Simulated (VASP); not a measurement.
# ZnSe (F-43m) in VASP: notebook

The runs below take ZnSe through single point, with r2SCAN+D3(BJ), revPBE+D4.

All numbers are computed with VASP 6.6.1; they aren't measurements. Logs are shortened: lines on timing, memory, paths and dates and some standing lists are left out, and cuts for length are marked.

**The experiment to reproduce.**

“Alloy Disordering Effects on the Thermal Conductivity and Energy Gap Temperature Dependence of Cd1−xZnxSe Ternary Crystals Grown by the Bridgman Method”, 2023, pmc:10253836 reports, for a bulk crystal of ZnSe at 300 K: band gap 2.695 ± 0.003 eV (an exciton energy, a little under the gap).

How close the calculation comes is told below.

### 1 The cell of the first run

It takes space group F-43m (No. 216, cubic). Conventional cell: a = 5.657 Å, b = 5.657 Å, c = 5.657 Å, α = 90.00°, β = 90.00°, γ = 90.00°. Within 3.2 Å of Zn (site symmetry -43m) lie 4 Se at 2.45 Å. Within 3.2 Å of Se (site symmetry -43m) lie 4 Zn at 2.45 Å.

### 2 Single point, r2SCAN+D3(BJ) (22.63 Å³/atom)

POSCAR

```
ZnSe
1.0
    0.0000000000      2.8283578321      2.8283578321
    2.8283578321      0.0000000000      2.8283578321
    2.8283578321      2.8283578321      0.0000000000
Zn Se
1 1
Direct
    0.0000000000      0.0000000000      0.0000000000
    0.7500000000      0.7500000000      0.7500000000
```

INCAR.step1

```
PREC     = Accurate       # precision mode
ENCUT    = 550            # plane-wave cutoff, eV
ISMEAR   = 0              # smearing method
SIGMA    = 0.05           # smearing width, eV
LREAL    = False          # projectors in reciprocal space
LASPH    = True           # aspherical terms in the spheres
NELM     = 120            # most SCF steps
NBANDS   = 16             # bands
GGA      = PE             # functional
ALGO     = Normal         # electronic algorithm
EDIFF    = 1E-5           # SCF threshold, eV
LWAVE    = True           # write WAVECAR
LCHARG   = False          # write CHGCAR
GGA_COMPAT= False
```

INCAR.step2

```
PREC     = Accurate       # precision mode
ENCUT    = 550            # plane-wave cutoff, eV
EDIFF    = 1E-6           # SCF threshold, eV
ISMEAR   = 0              # smearing method
SIGMA    = 0.05           # smearing width, eV
LREAL    = False          # projectors in reciprocal space
LASPH    = True           # aspherical terms in the spheres
NELM     = 120            # most SCF steps
ALGO     = Normal         # electronic algorithm
ISIF     = 2              # what is computed and relaxed
LWAVE    = False          # write WAVECAR
LCHARG   = False          # write CHGCAR
METAGGA  = R2SCAN         # meta-GGA
LMIXTAU  = True         
IVDW     = 12             # dispersion correction
VDW_S6   = 1.0          
VDW_S8   = 0.78981345   
VDW_A1   = 0.49484001   
VDW_A2   = 5.73083694   
NBANDS   = 16             # bands
ISTART   = 1            
GGA_COMPAT= False
```

KPOINTS

```
regular mesh
0
Gamma
  8 8 8
```

Potentials or basis: VASP PAW PBE potentials, release 64 (Zn, Se).

Started as:

```console
$ cat potpaw_PBE.64/Zn/POTCAR potpaw_PBE.64/Se/POTCAR > POTCAR
$ cp INCAR.step1 INCAR
$ mpirun -np 1 vasp_std > vasp.out
$ cp INCAR.step2 INCAR
$ mpirun -np 1 vasp_std > vasp.out
```

OUTCAR:

```text
PREC = Accurate
   ENCUT = 550
   EDIFF = 1E-6
   ISMEAR = 0
   LREAL = False
   LASPH = True
   NELM = 120
   ISIF = 2
   METAGGA = R2SCAN
   IVDW = 12
   ISTART = 1
 IVDW          = 12

 ion  position               nearest neighbor table
   1  0.000  0.000  0.000-   2 2.45   2 2.45   2 2.45   2 2.45
   2  0.750  0.750  0.750-   1 2.45   1 2.45   1 2.45   1 2.45

  LATTYP: Found a face centered cubic cell.
 ALAT       =     5.6567156642

  Lattice vectors:

 A1 = (   0.0000000000,   2.8283578321,   2.8283578321)
 A2 = (   2.8283578321,   0.0000000000,   2.8283578321)
 A3 = (   2.8283578321,   2.8283578321,   0.0000000000)

Analysis of symmetry for initial positions (statically):
=====================================================================
 Subroutine PRICEL returns:
 Original cell was already a primitive cell.

 Routine SETGRP: Setting up the symmetry group for a
 face centered cubic supercell.

 Subroutine GETGRP returns: Found 24 space group operations
 (whereof 24 operations were pure point group operations)
 out of a pool of 48 trial point group operations.

The static configuration has the point symmetry T_d .

Analysis of symmetry for dynamics (positions and initial velocities):
=====================================================================
 Subroutine PRICEL returns:
 Original cell was already a primitive cell.

 Routine SETGRP: Setting up the symmetry group for a
 face centered cubic supercell.

 Subroutine GETGRP returns: Found 24 space group operations
 (whereof 24 operations were pure point group operations)
 out of a pool of 48 trial point group operations.

The dynamic configuration has the point symmetry T_d .

 Subroutine INISYM returns: Found 24 space group operations
 (whereof 24 operations are pure point group operations),
 and found     1 'primitive' translations

----------------------------------------------------------------------------------------

                                     Primitive cell

  volume of cell :      45.2515

  direct lattice vectors                    reciprocal lattice vectors
     0.000000000  2.828357832  2.828357832    -0.176781026  0.176781026  0.176781026
     2.828357832  0.000000000  2.828357832     0.176781026 -0.176781026  0.176781026
     2.828357832  2.828357832  0.000000000     0.176781026  0.176781026 -0.176781026

  length of vectors
     3.999902005  3.999902005  3.999902005     0.306193719  0.306193719  0.306193719

  position of ions in fractional coordinates (direct lattice)
     0.000000000  0.000000000  0.000000000
     0.750000000  0.750000000  0.750000000

  ion indices of the primitive-cell ions
   primitive index   ion index
                 1           1
                 2           2

----------------------------------------------------------------------------------------

 KPOINTS: regular mesh

Automatic generation of k-mesh.
 Grid dimensions read from file:
 generate k-points for:    8    8    8

 Generating k-lattice:

  Cartesian coordinates                     Fractional coordinates (reciprocal lattice)
    -0.022097628  0.022097628  0.022097628     0.125000000  0.000000000  0.000000000
     0.022097628 -0.022097628  0.022097628     0.000000000  0.125000000  0.000000000
     0.022097628  0.022097628 -0.022097628     0.000000000  0.000000000  0.125000000

  Length of vectors
     0.038274215  0.038274215  0.038274215

  Shift w.r.t. Gamma in fractional coordinates (k-lattice)
     0.000000000  0.000000000  0.000000000

 Subroutine IBZKPT returns following result:
 ===========================================

 Found     29 irreducible k-points:

 Following reciprocal coordinates:
            Coordinates               Weight
  0.000000  0.000000  0.000000      1.000000
  0.125000  0.000000  0.000000      8.000000
  0.250000  0.000000  0.000000      8.000000
  0.375000  0.000000  0.000000      8.000000
  0.500000  0.000000  0.000000      4.000000
  0.125000  0.125000  0.000000      6.000000
[... 16 lines left out ...]
  0.500000  0.250000  0.125000     48.000000
 -0.375000  0.250000  0.125000     24.000000
 [... further k-points ...]
   k-points           NKPTS =     29   k-points in BZ     NKDIM =     29   number of bands    NBANDS=     16
   number of dos      NEDOS =    301   number of ions     NIONS =      2
   total plane-waves  NPLWV =  32768
   dimension x,y,z NGX =    32 NGY =   32 NGZ =   32
   dimension x,y,z NGXF=    64 NGYF=   64 NGZF=   64
   ions per type =               1   1
   NGX,Y,Z   is equivalent  to a cutoff of  13.30, 13.30, 13.30 a.u.
   NGXF,Y,Z  is equivalent  to a cutoff of  26.60, 26.60, 26.60 a.u.
 SYSTEM =  unknown system
   PREC   = accura    normal or accurate (medium, high low for compatibility)
   ISTART =      1    job   : 0-new  1-cont  2-samecut
   ICHARG =      0    charge: 1-file 2-atom 10-const
   ISPIN  =      1    spin polarized calculation?
   LNONCOLLINEAR =      F non collinear calculations
   LSORBIT =      F    spin-orbit coupling
   LASPH  =      T    aspherical Exc in radial PAW
   ENCUT  =  550.0 eV  40.42 Ry    6.36 a.u.   7.65  7.65  7.65*2*pi/ulx,y,z
   NELM   =    120;   NELMIN=  2; NELMDL=  0     # of ELM steps
   EDIFF  = 0.1E-05   stopping-criterion for ELM
   LREAL  =      F    real-space projection
   EDIFFG = 0.1E-04   stopping-criterion for IOM
   NSW    =      0    number of steps for IOM
   IBRION =     -1    ionic relax: 0-MD 1-quasi-New 2-CG
   NFREE  =      0    steps in history (QN), initial steepest desc. (CG)
   ISIF   =      2    stress and relaxation
   ISYM   =      2    0-nonsym 1-usesym 2-fastsym
   POTIM  = 0.5000    time-step for ionic-motion
   TEBEG  =    0.0;   TEEND  =   0.0 temperature during run
   PSTRESS=    0.0 pullay stress
   NELECT =      18.0000    total number of electrons
   NUPDOWN=      -1.0000    fix difference up-down
   EMIN   =  10.00;   EMAX   =-10.00  energy-range for DOS
   EFERMI =   0.00;   METHOD = LEGACY
   ISMEAR =     0;   SIGMA  =   0.05  broadening in eV -4-tet -1-fermi 0-gaus
   EFERMI_NEDOS =   21; number of points for ismear=-14 and -15
   IALGO  =     38    algorithm
   IMIX   =      4    mixing-type and parameters
     AMIX     =   0.40;   BMIX     =  1.00
     AMIX_MAG =   1.60;   BMIX_MAG =  1.00
  volume/ion in A,a.u.               =      22.63       152.69
  Fermi-wavevector in a.u.,A,eV,Ry     =   1.203986  2.275203 19.722753  1.449581
  Thomas-Fermi vector in A             =   2.339724
   LORBIT       =      0    0 simple, 1 ext, 2 COOP (PROOUT), +10 PAW based schemes
   METAGGA = R2SCAN    functional components
   LHFCALC =     F    Hartree Fock is set to
   AEXX    =    0.0000 exact exchange contribution
   IVDW    =    12    specifies the selected vdW correction
   LEPSILON=     F    determine dielectric tensor
   LRPA    =     F    only Hartree local field effects (RPA)
 non-spin polarized calculation
 Gauss-broadening in eV      SIGMA  =   0.05
  energy-cutoff  :      550.00
  volume of cell :       45.25
 maximum number of plane-waves:      1363
   NGX = 15   NGY = 15   NGZ = 15

 number of electron      17.9999988 magnetization

 Free energy of the ion-electron system (eV)
  ---------------------------------------------------
  ext. energy  EPLUGINS =         0.00000000
  ---------------------------------------------------
  free energy    TOTEN  =       -24.90896307 eV

  energy without entropy =      -24.90896307  energy(sigma->0) =      -24.90896307

 E-fermi :   1.5799     XC(G=0):  -9.9481

 val. band max:        1.3480334157   @ k =   0.0000   0.0000   0.0000
 cond. band min:       3.2402750019   @ k =   0.0000   0.0000   0.0000
 fundamental gap:      1.8922415862
 Fermi energy:         1.5798889132

 k-point     1 :       0.0000    0.0000    0.0000
  band No.  band energies     occupation
      1     -12.4040      2.00000
      2      -5.3671      2.00000
      3      -5.3671      2.00000
      4      -5.3671      2.00000
      5      -4.9534      2.00000
      6      -4.9534      2.00000
[... 8 lines left out ...]
     15      13.3877      0.00000
     16      13.3877      0.00000

 k-point     2 :       0.1250    0.0000    0.0000
  band No.  band energies     occupation
      1     -12.2988      2.00000
      2      -5.3581      2.00000
      3      -5.3501      2.00000
      4      -5.3501      2.00000
      5      -4.9548      2.00000
      6      -4.9548      2.00000
[... 8 lines left out ...]
     15      12.5905      0.00000
     16      12.8548      0.00000

 k-point     3 :       0.2500    0.0000    0.0000
  band No.  band energies     occupation
      1     -12.0255      2.00000
      2      -5.3123      2.00000
      3      -5.3123      2.00000
      4      -5.2962      2.00000
      5      -4.9534      2.00000
      6      -4.9534      2.00000
[... 8 lines left out ...]
     15      12.3605      0.00000
     16      12.6849      0.00000

 k-point     4 :       0.3750    0.0000    0.0000
  band No.  band energies     occupation
      1     -11.7185      2.00000
      2      -5.2809      2.00000
      3      -5.2809      2.00000
      4      -5.0876      2.00000
      5      -4.9432      2.00000
      6      -4.9432      2.00000
[... 8 lines left out ...]
     15      13.5554      0.00000
     16      13.5554      0.00000

 k-point     5 :       0.5000    0.0000    0.0000
  band No.  band energies     occupation
      1     -11.5789      2.00000
      2      -5.2703      2.00000
      3      -5.2703      2.00000
      4      -4.9357      2.00000
      5      -4.9357      2.00000
      6      -4.7965      2.00000
[... 8 lines left out ...]
     15      15.1877      0.00000
     16      15.1877      0.00000

 k-point     6 :       0.1250    0.1250    0.0000
  band No.  band energies     occupation
      1     -12.2636      2.00000
      2      -5.3735      2.00000
      3      -5.3352      2.00000
      4      -5.3352      2.00000
      5      -4.9651      2.00000
      6      -4.9459      2.00000
[... 8 lines left out ...]
     15      13.3162      0.00000
     16      13.6191      0.00000
[... 267 lines left out ...]
 k-point    21 :       0.5000    0.5000    0.0000
  band No.  band energies     occupation
      1     -11.2978      2.00000
      2      -5.3112      2.00000
      3      -5.0961      2.00000
      4      -5.0961      2.00000
      5      -4.9025      2.00000
      6      -4.7725      2.00000
[... 8 lines left out ...]
     15      15.9586      0.00000
     16      16.4885      0.00000

 k-point    22 :       0.3750    0.2500    0.1250
  band No.  band energies     occupation
      1     -11.8115      2.00000
      2      -5.3155      2.00000
      3      -5.2560      2.00000
      4      -5.2268      2.00000
      5      -4.9687      2.00000
      6      -4.9283      2.00000
[... 8 lines left out ...]
     15      14.3133      0.00000
     16      15.5838      0.00000

 k-point    23 :       0.5000    0.2500    0.1250
  band No.  band energies     occupation
      1     -11.5550      2.00000
      2      -5.2608      2.00000
      3      -5.2285      2.00000
      4      -5.0804      2.00000
      5      -4.9411      2.00000
      6      -4.8934      2.00000
[... 8 lines left out ...]
     15      14.7198      0.00000
     16      15.7749      0.00000

 k-point    24 :      -0.3750    0.2500    0.1250
  band No.  band energies     occupation
      1     -11.4409      2.00000
      2      -5.2509      2.00000
      3      -5.2136      2.00000
      4      -4.9892      2.00000
      5      -4.9473      2.00000
      6      -4.7449      2.00000
[... 8 lines left out ...]
     15      14.8087      0.00000
     16      15.6981      0.00000

 [... further k-points ...]

------------------------ aborting loop because EDIFF is reached ----------------------------------------

 Edisp (eV)   -0.30734

 E8    (eV) :    -0.0994

  FORCE on cell =-STRESS in cart. coord.  units (eV):
  Direction    XX          YY          ZZ          XY          YZ          ZX
  --------------------------------------------------------------------------------------
  -------------------------------------------------------------------------------------
  Total      -0.19262    -0.19262    -0.19262     0.00000    -0.00000    -0.00000
  in kB      -6.81980    -6.81980    -6.81980     0.00000    -0.00000    -0.00000
  external pressure =       -6.82 kB  Pullay stress =        0.00 kB

 VOLUME and BASIS-vectors are now :
 -----------------------------------------------------------------------------
  energy-cutoff  :      550.00
  volume of cell :       45.25
      direct lattice vectors                 reciprocal lattice vectors
     0.000000000  2.828357832  2.828357832    -0.176781026  0.176781026  0.176781026
     2.828357832  0.000000000  2.828357832     0.176781026 -0.176781026  0.176781026
     2.828357832  2.828357832  0.000000000     0.176781026  0.176781026 -0.176781026

 POSITION                                       TOTAL-FORCE (eV/Angst)
 -----------------------------------------------------------------------------------
      0.00000      0.00000      0.00000         0.000000      0.000000      0.000000
      4.24254      4.24254      4.24254        -0.000000     -0.000000     -0.000000
 -----------------------------------------------------------------------------------
    total drift:                               -0.000000     -0.000000      0.000000

  FREE ENERGIE OF THE ION-ELECTRON SYSTEM (eV)
  ---------------------------------------------------
  free  energy   TOTEN  =       -25.2163044585 eV

  energy  without entropy=      -25.2163044585  energy(sigma->0) =      -25.21630446
```

Run time: 88 s. Hardware: 1 thread of Intel Xeon 8481C, shared host; peak memory 0.2 GiB.

Results:

| Quantity | Value |
| --- | --- |
| Free energy | -25.2163 eV |
| Pressure | -0.7 GPa |
| Band gap on the k mesh | 1.89 eV |
| Dispersion energy per atom | -0.154 eV |

Caveat: three body term missing; the PAW data sets were made with another functional, which shifts forces and pressure a little.

(Continued in part 2 of 2.)
